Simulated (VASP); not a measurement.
# Na2CdCl4 (Pbam) in VASP: notebook

Na2CdCl4 is run at these levels: LDA, r2SCAN; tasks: single point.

Everything below comes from runs of VASP 6.6.1. Logs are shortened: lines on timing, memory, paths and dates and some standing lists are left out, and cuts for length are marked.

## 1. The cell of the first run

The structure is orthorhombic, space group Pbam (No. 55). Conventional cell: a = 6.983 Å, b = 11.869 Å, c = 3.916 Å, α = 90.00°, β = 90.00°, γ = 90.00°. Within 3.7 Å of Na (site symmetry m) lie 7 Cl at 2.75 to 3.66 Å and 2 Na at 3.64 Å. Cd (site symmetry 2/m) has 6 Cl at 2.52 to 2.65 Å within 3.3 Å. Cl (site symmetry m) has 2 Cd at 2.65 Å and 3 Na at 2.76 to 3.66 Å and 7 Cl at 3.55 to 3.68 Å within 3.7 Å. Within 3.3 Å of Cl (site symmetry m) lie 1 Cd at 2.52 Å and 4 Na at 2.75 to 2.83 Å.

## 2. Single point, LDA

Input file INCAR:

```
  PREC = Accurate
  ENCUT = 520
  EDIFF = 1E-6
  ISMEAR = -1
  SIGMA = 0.01
  LREAL = F
  LASPH = T
  NELM = 60
  ALGO = Normal
  ISIF = 2
  LWAVE = F
  LCHARG = F
  NBANDS = 67
```

Input file KPOINTS:

```
Automatic mesh
0
Gamma
  1 1 2
```

Input file POSCAR:

```
Na2CdCl4
1.0
    6.9828177300      0.0000000000      0.0000000000
    0.0000000000     11.8686203600      0.0000000000
    0.0000000000      0.0000000000      3.9164898300
Na Cd Cl
4 2 8
Direct
    0.0483240848      0.7059322755      0.5000000000
    0.9516759152      0.2940677245      0.5000000000
    0.4516759152      0.2059322755      0.5000000000
    0.5483240848      0.7940677245      0.5000000000
    0.5000000000      0.5000000000      0.0000000000
    0.0000000000      0.0000000000      0.0000000000
    0.7249404551      0.5725607379      0.5000000000
    0.2750595449      0.4274392621      0.5000000000
    0.1773069185      0.1851370677      0.0000000000
    0.8226930815      0.8148629323      0.0000000000
    0.6773069185      0.3148629323      0.0000000000
    0.3226930815      0.6851370677      0.0000000000
    0.2249404551      0.9274392621      0.5000000000
    0.7750595449      0.0725607379      0.5000000000
```

Potentials or basis: VASP PAW LDA potentials, release 64 (Na_pv, Cd, Cl).

The run is started by

```console
cat potpaw_LDA.64/Na_pv/POTCAR potpaw_LDA.64/Cd/POTCAR potpaw_LDA.64/Cl/POTCAR > POTCAR
mpirun -np 1 vasp_std > vasp.out
```

OUTCAR:

```text
PREC = Accurate
   ENCUT = 520
   EDIFF = 1E-6
   ISMEAR = -1
   LREAL = F
   LASPH = T
   NELM = 60
   ISIF = 2

 ion  position               nearest neighbor table
   1  0.048  0.706  0.500-
   2  0.952  0.294  0.500-
   3  0.452  0.206  0.500-
   4  0.548  0.794  0.500-
   5  0.500  0.500  0.000-  11 2.52  12 2.52   7 2.65   8 2.65   7 2.65   8 2.65
   6  0.000  0.000  0.000-   9 2.52  10 2.52  13 2.65  14 2.65  13 2.65  14 2.65
   7  0.725  0.573  0.500-   5 2.65   5 2.65
   8  0.275  0.427  0.500-   5 2.65   5 2.65
   9  0.177  0.185  0.000-   6 2.52
  10  0.823  0.815  0.000-   6 2.52
  11  0.677  0.315  0.000-   5 2.52
  12  0.323  0.685  0.000-   5 2.52
  13  0.225  0.927  0.500-   6 2.65   6 2.65
  14  0.775  0.073  0.500-   6 2.65   6 2.65

  LATTYP: Found a simple orthorhombic cell.
 ALAT       =     3.9164898300
 B/A-ratio  =     1.7829275788
 C/A-ratio  =     3.0304228723

  Lattice vectors:

 A1 = (   0.0000000000,   0.0000000000,   3.9164898300)
 A2 = (   6.9828177300,   0.0000000000,   0.0000000000)
 A3 = (   0.0000000000,  11.8686203600,   0.0000000000)

Analysis of symmetry for initial positions (statically):
=====================================================================
 Subroutine PRICEL returns:
 Original cell was already a primitive cell.

 Routine SETGRP: Setting up the symmetry group for a
 simple orthorhombic supercell.

 Subroutine GETGRP returns: Found  8 space group operations
 (whereof  4 operations were pure point group operations)
 out of a pool of  8 trial point group operations.

The static configuration has the point symmetry C_2h.
 The point group associated with its full space group is D_2h.

Analysis of symmetry for dynamics (positions and initial velocities):
=====================================================================
 Subroutine PRICEL returns:
 Original cell was already a primitive cell.

 Routine SETGRP: Setting up the symmetry group for a
 simple orthorhombic supercell.

 Subroutine GETGRP returns: Found  8 space group operations
 (whereof  4 operations were pure point group operations)
 out of a pool of  8 trial point group operations.

The dynamic configuration has the point symmetry C_2h.
 The point group associated with its full space group is D_2h.

 Subroutine INISYM returns: Found  8 space group operations
 (whereof  4 operations are pure point group operations),
 and found     1 'primitive' translations

----------------------------------------------------------------------------------------

                                     Primitive cell

  volume of cell :     324.5846

  direct lattice vectors                    reciprocal lattice vectors
     6.982817730  0.000000000  0.000000000     0.143208664  0.000000000  0.000000000
     0.000000000 11.868620360  0.000000000     0.000000000  0.084255791  0.000000000
     0.000000000  0.000000000  3.916489830     0.000000000  0.000000000  0.255330677

  length of vectors
     6.982817730 11.868620360  3.916489830     0.143208664  0.084255791  0.255330677

  position of ions in fractional coordinates (direct lattice)
     0.048324085  0.705932275  0.500000000
     0.951675915  0.294067725  0.500000000
     0.451675915  0.205932275  0.500000000
     0.548324085  0.794067725  0.500000000
     0.500000000  0.500000000  0.000000000
     0.000000000  0.000000000  0.000000000
     0.724940455  0.572560738  0.500000000
     0.275059545  0.427439262  0.500000000
     0.177306919  0.185137068  0.000000000
     0.822693081  0.814862932  0.000000000
     0.677306919  0.314862932  0.000000000
     0.322693081  0.685137068  0.000000000
     0.224940455  0.927439262  0.500000000
     0.775059545  0.072560738  0.500000000

  ion indices of the primitive-cell ions
   primitive index   ion index
                 1           1
                 2           2
                 3           3
                 4           4
                 5           5
                 6           6
                 7           7
                 8           8
                 9           9
                10          10
                11          11
                12          12
                13          13
                14          14

----------------------------------------------------------------------------------------

 KPOINTS: Automatic mesh

Automatic generation of k-mesh.
 Grid dimensions read from file:
 generate k-points for:    1    1    2

 Generating k-lattice:

  Cartesian coordinates                     Fractional coordinates (reciprocal lattice)
     0.143208664  0.000000000  0.000000000     1.000000000  0.000000000  0.000000000
     0.000000000  0.084255791  0.000000000     0.000000000  1.000000000  0.000000000
     0.000000000  0.000000000  0.127665339     0.000000000  0.000000000  0.500000000

  Length of vectors
     0.143208664  0.084255791  0.127665339

  Shift w.r.t. Gamma in fractional coordinates (k-lattice)
     0.000000000  0.000000000  0.000000000

 Subroutine IBZKPT returns following result:
 ===========================================

 Found      2 irreducible k-points:

 Following reciprocal coordinates:
            Coordinates               Weight
  0.000000  0.000000  0.000000      1.000000
  0.000000  0.000000  0.500000      1.000000
   k-points           NKPTS =      2   k-points in BZ     NKDIM =      2   number of bands    NBANDS=     67
   number of dos      NEDOS =    301   number of ions     NIONS =     14
   total plane-waves  NPLWV = 145800
   dimension x,y,z NGX =    54 NGY =   90 NGZ =   30
   dimension x,y,z NGXF=   108 NGYF=  180 NGZF=   60
   ions per type =               4   2   8
   NGX,Y,Z   is equivalent  to a cutoff of  12.86, 12.61, 12.73 a.u.
   NGXF,Y,Z  is equivalent  to a cutoff of  25.71, 25.21, 25.47 a.u.
 SYSTEM =  unknown system
   PREC   = accura    normal or accurate (medium, high low for compatibility)
   ISTART =      0    job   : 0-new  1-cont  2-samecut
   ICHARG =      2    charge: 1-file 2-atom 10-const
   ISPIN  =      1    spin polarized calculation?
   LNONCOLLINEAR =      F non collinear calculations
   LSORBIT =      F    spin-orbit coupling
   LASPH  =      T    aspherical Exc in radial PAW
   ENCUT  =  520.0 eV  38.22 Ry    6.18 a.u.  12.98 22.07  7.28*2*pi/ulx,y,z
   NELM   =     60;   NELMIN=  2; NELMDL= -5     # of ELM steps
   EDIFF  = 0.1E-05   stopping-criterion for ELM
   LREAL  =      F    real-space projection
   EDIFFG = 0.1E-04   stopping-criterion for IOM
   NSW    =      0    number of steps for IOM
   IBRION =     -1    ionic relax: 0-MD 1-quasi-New 2-CG
   NFREE  =      0    steps in history (QN), initial steepest desc. (CG)
   ISIF   =      2    stress and relaxation
   ISYM   =      2    0-nonsym 1-usesym 2-fastsym
   POTIM  = 0.5000    time-step for ionic-motion
   TEBEG  =    0.0;   TEEND  =   0.0 temperature during run
   PSTRESS=    0.0 pullay stress
   NELECT =     108.0000    total number of electrons
   NUPDOWN=      -1.0000    fix difference up-down
   EMIN   =  10.00;   EMAX   =-10.00  energy-range for DOS
   EFERMI =   0.00;   METHOD = LEGACY
   ISMEAR =    -1;   SIGMA  =   0.01  broadening in eV -4-tet -1-fermi 0-gaus
   EFERMI_NEDOS =   21; number of points for ismear=-14 and -15
   IALGO  =     38    algorithm
   IMIX   =      4    mixing-type and parameters
     AMIX     =   0.40;   BMIX     =  1.00
     AMIX_MAG =   1.60;   BMIX_MAG =  1.00
  volume/ion in A,a.u.               =      23.18       156.46
  Fermi-wavevector in a.u.,A,eV,Ry     =   1.134419  2.143741 17.509421  1.286906
  Thomas-Fermi vector in A             =   2.271123
   LORBIT       =      0    0 simple, 1 ext, 2 COOP (PROOUT), +10 PAW based schemes
   GGA     = CA    functional components
   LHFCALC =     F    Hartree Fock is set to
   AEXX    =    0.0000 exact exchange contribution
   IVDW    =     0    specifies the selected vdW correction
   LEPSILON=     F    determine dielectric tensor
   LRPA    =     F    only Hartree local field effects (RPA)
 non-spin polarized calculation
  energy-cutoff  :      520.00
  volume of cell :      324.58
 maximum number of plane-waves:      8763
 NGX is ok and might be reduce to    50
   NGX = 25   NGY = 45   NGZ = 15

 number of electron     108.0000039 magnetization

 Free energy of the ion-electron system (eV)
  ---------------------------------------------------
  ext. energy  EPLUGINS =         0.00000000
  ---------------------------------------------------
  free energy    TOTEN  =       -47.31403199 eV

  energy without entropy =      -47.31403199  energy(sigma->0) =      -47.31403199

 E-fermi :   0.1044     XC(G=0):  -8.9941

 val. band max:       -0.2035646174   @ k =   0.0000   0.0000   0.5000
 cond. band min:       3.2651270605   @ k =   0.0000   0.0000   0.0000
 fundamental gap:      3.4686916779
 Fermi energy:         0.1043898561

 k-point     1 :       0.0000    0.0000    0.0000
  band No.  band energies     occupation
      1     -21.6382      2.00000
      2     -21.6380      2.00000
      3     -21.6220      2.00000
      4     -21.6211      2.00000
      5     -21.6205      2.00000
      6     -21.6202      2.00000
[... 58 lines left out ...]
     65       8.1968      0.00000
     66       8.3299      0.00000

 k-point     2 :       0.0000    0.0000    0.5000
  band No.  band energies     occupation
      1     -21.6372      2.00000
      2     -21.6372      2.00000
      3     -21.6306      2.00000
      4     -21.6304      2.00000
      5     -21.6270      2.00000
      6     -21.6269      2.00000
[... 58 lines left out ...]
     65       8.2474      0.00000
     66       8.8402      0.00000
 [bands above 66 left out]

------------------------ aborting loop because EDIFF is reached ----------------------------------------

  FORCE on cell =-STRESS in cart. coord.  units (eV):
  Direction    XX          YY          ZZ          XY          YZ          ZX
  --------------------------------------------------------------------------------------
  -------------------------------------------------------------------------------------
  Total       -3.7198758     -0.3479065      1.5446333     -0.0000000      0.0000000      0.0000000
  in kB      -18.3616234     -1.7172959      7.6244415     -0.0000000      0.0000000      0.0000000
  external PRESSURE =      -4.1514926 kB  Pullay stress =       0.0000000 kB

 VOLUME and BASIS-vectors are now :
 -----------------------------------------------------------------------------
  energy-cutoff  :      520.00
  volume of cell :      324.58
      direct lattice vectors                 reciprocal lattice vectors
     6.982817730  0.000000000  0.000000000     0.143208664  0.000000000  0.000000000
     0.000000000 11.868620360  0.000000000     0.000000000  0.084255791  0.000000000
     0.000000000  0.000000000  3.916489830     0.000000000  0.000000000  0.255330677

 POSITION                                       TOTAL-FORCE (eV/Angst)
 -----------------------------------------------------------------------------------
      0.33744      8.37844      1.95824        -0.000251      0.040608      0.000000
      6.64538      3.49018      1.95824         0.000251     -0.040608     -0.000000
      3.15397      2.44413      1.95824         0.000251      0.040608      0.000000
      3.82885      9.42449      1.95824        -0.000251     -0.040608      0.000000
      3.49141      5.93431      0.00000        -0.000000      0.000000      0.000000
      0.00000      0.00000      0.00000        -0.000000      0.000000      0.000000
      5.06213      6.79551      1.95824        -0.079208      0.042468     -0.000000
      1.92069      5.07311      1.95824         0.079208     -0.042468      0.000000
      1.23810      2.19732      0.00000        -0.021557     -0.002816     -0.000000
      5.74472      9.67130      0.00000         0.021557      0.002816      0.000000
      4.72951      3.73699      0.00000        -0.021557      0.002816      0.000000
      2.25331      8.13163      0.00000         0.021557     -0.002816      0.000000
      1.57072     11.00742      1.95824        -0.079208     -0.042468     -0.000000
      5.41210      0.86120      1.95824         0.079208      0.042468      0.000000
 -----------------------------------------------------------------------------------
    total drift:                                0.000000      0.000000      0.000000

  FREE ENERGIE OF THE ION-ELECTRON SYSTEM (eV)
  ---------------------------------------------------
  free  energy   TOTEN  =       -47.3140319934 eV

  energy  without entropy=      -47.3140319934  energy(sigma->0) =      -47.31403199
```

Wall time 49 s (1 thread of Intel Xeon Platinum 8259CL at 2.50GHz (Skylake/Cascade Lake), shared host); peak memory 0.28 GiB.

Results:

```
Free energy            : -47.3140 eV
Pressure               : -0.4 GPa
Largest force          : 0.090 eV/Å
Band gap on the k mesh : 3.47 eV (least direct gap 3.52 eV)
```

Forces in eV/Å, atoms in the order of the input:
```
Na   0.000  0.041  0.000
Na   0.000 -0.041  0.000
Na   0.000  0.041  0.000
Na   0.000 -0.041  0.000
Cd   0.000  0.000  0.000
Cd   0.000  0.000  0.000
Cl  -0.079  0.042  0.000
Cl   0.079 -0.042  0.000
Cl  -0.022 -0.003  0.000
Cl   0.022  0.003  0.000
Cl  -0.022  0.003  0.000
Cl   0.022 -0.003  0.000
Cl  -0.079 -0.042  0.000
Cl   0.079  0.042  0.000
```

Caveat: the k points lie up to 0.90 Å⁻¹ apart; an odd mesh through Γ misses points on the zone boundary, where band edges can lie.

## 3. Single point, r2SCAN

POSCAR is that of step 2.

Input file INCAR.step1:

```
PREC = Accurate
ENCUT = 520
ISMEAR = -1
SIGMA = 0.01
LREAL = False
LASPH = True
NELM = 100
NBANDS = 67
GGA = PE
ALGO = Normal
EDIFF = 1E-4
LWAVE = True
LCHARG = False
```

Input file INCAR.step2:

```
PREC = Accurate
ENCUT = 520
EDIFF = 1E-6
ISMEAR = -1
SIGMA = 0.01
LREAL = False
LASPH = True
NELM = 100
ALGO = Normal
ISIF = 2
LWAVE = False
LCHARG = False
METAGGA = R2SCAN
LMIXTAU = True
NBANDS = 67
ISTART = 1
```

Input file KPOINTS:

```
regular mesh
0
Gamma
  1 1 2
```

Potentials or basis: VASP PAW PBE potentials, release 64 (Na_pv, Cd, Cl).

The run is started by

```console
cat potpaw_PBE.64/Na_pv/POTCAR potpaw_PBE.64/Cd/POTCAR potpaw_PBE.64/Cl/POTCAR > POTCAR
cp INCAR.step1 INCAR
mpirun -np 1 vasp_std > vasp.out
cp INCAR.step2 INCAR
mpirun -np 1 vasp_std > vasp.out
```

Run time: 3.4 min. Hardware: 1 thread of Intel Xeon Platinum 8259CL at 2.50GHz (Skylake/Cascade Lake), shared host; peak memory 0.4 GiB.

Results (log left out):

```yaml
Free_energy: -126.9135 eV
Pressure: 2.3 GPa
Largest_force: 0.183 eV/Å
Band_gap_on_the_k_mesh: 4.47 eV (least direct gap 4.53 eV)
```

Forces in eV/Å, atoms in the order of the input:
```
Na  -0.014  0.032  0.000
Na   0.014 -0.032  0.000
Na   0.014  0.032  0.000
Na  -0.014 -0.032  0.000
Cd   0.000  0.000  0.000
Cd   0.000  0.000  0.000
Cl   0.171  0.063  0.000
Cl  -0.171 -0.063  0.000
Cl   0.095  0.157  0.000
Cl  -0.095 -0.157  0.000
Cl   0.095 -0.157  0.000
Cl  -0.095  0.157  0.000
Cl   0.171 -0.063  0.000
Cl  -0.171  0.063  0.000
```

Stress tensor (GPa, compression positive):
```
0.76 0.00 0.00
0.00 2.84 0.00
0.00 0.00 3.29
```

Levels at points of the mesh, in eV from the valence-band top:
| k point | band 51 | band 52 | band 53 | band 54 | band 55 | band 56 | band 57 | band 58 |
| --- | --- | --- | --- | --- | --- | --- | --- | --- |
| (0.00, 0.00, 0.00) | -0.34 | -0.23 | -0.23 | -0.05 | 4.47 | 5.64 | 7.00 | 7.21 |
| (0.00, 0.00, 0.50) | -0.60 | -0.52 | -0.38 | 0.00 | 5.34 | 5.98 | 7.71 | 7.97 |

Caveat: the k points lie up to 0.90 Å⁻¹ apart; the PAW data sets were made with another functional, which shifts forces and pressure a little; an odd mesh through Γ misses points on the zone boundary, where band edges can lie.
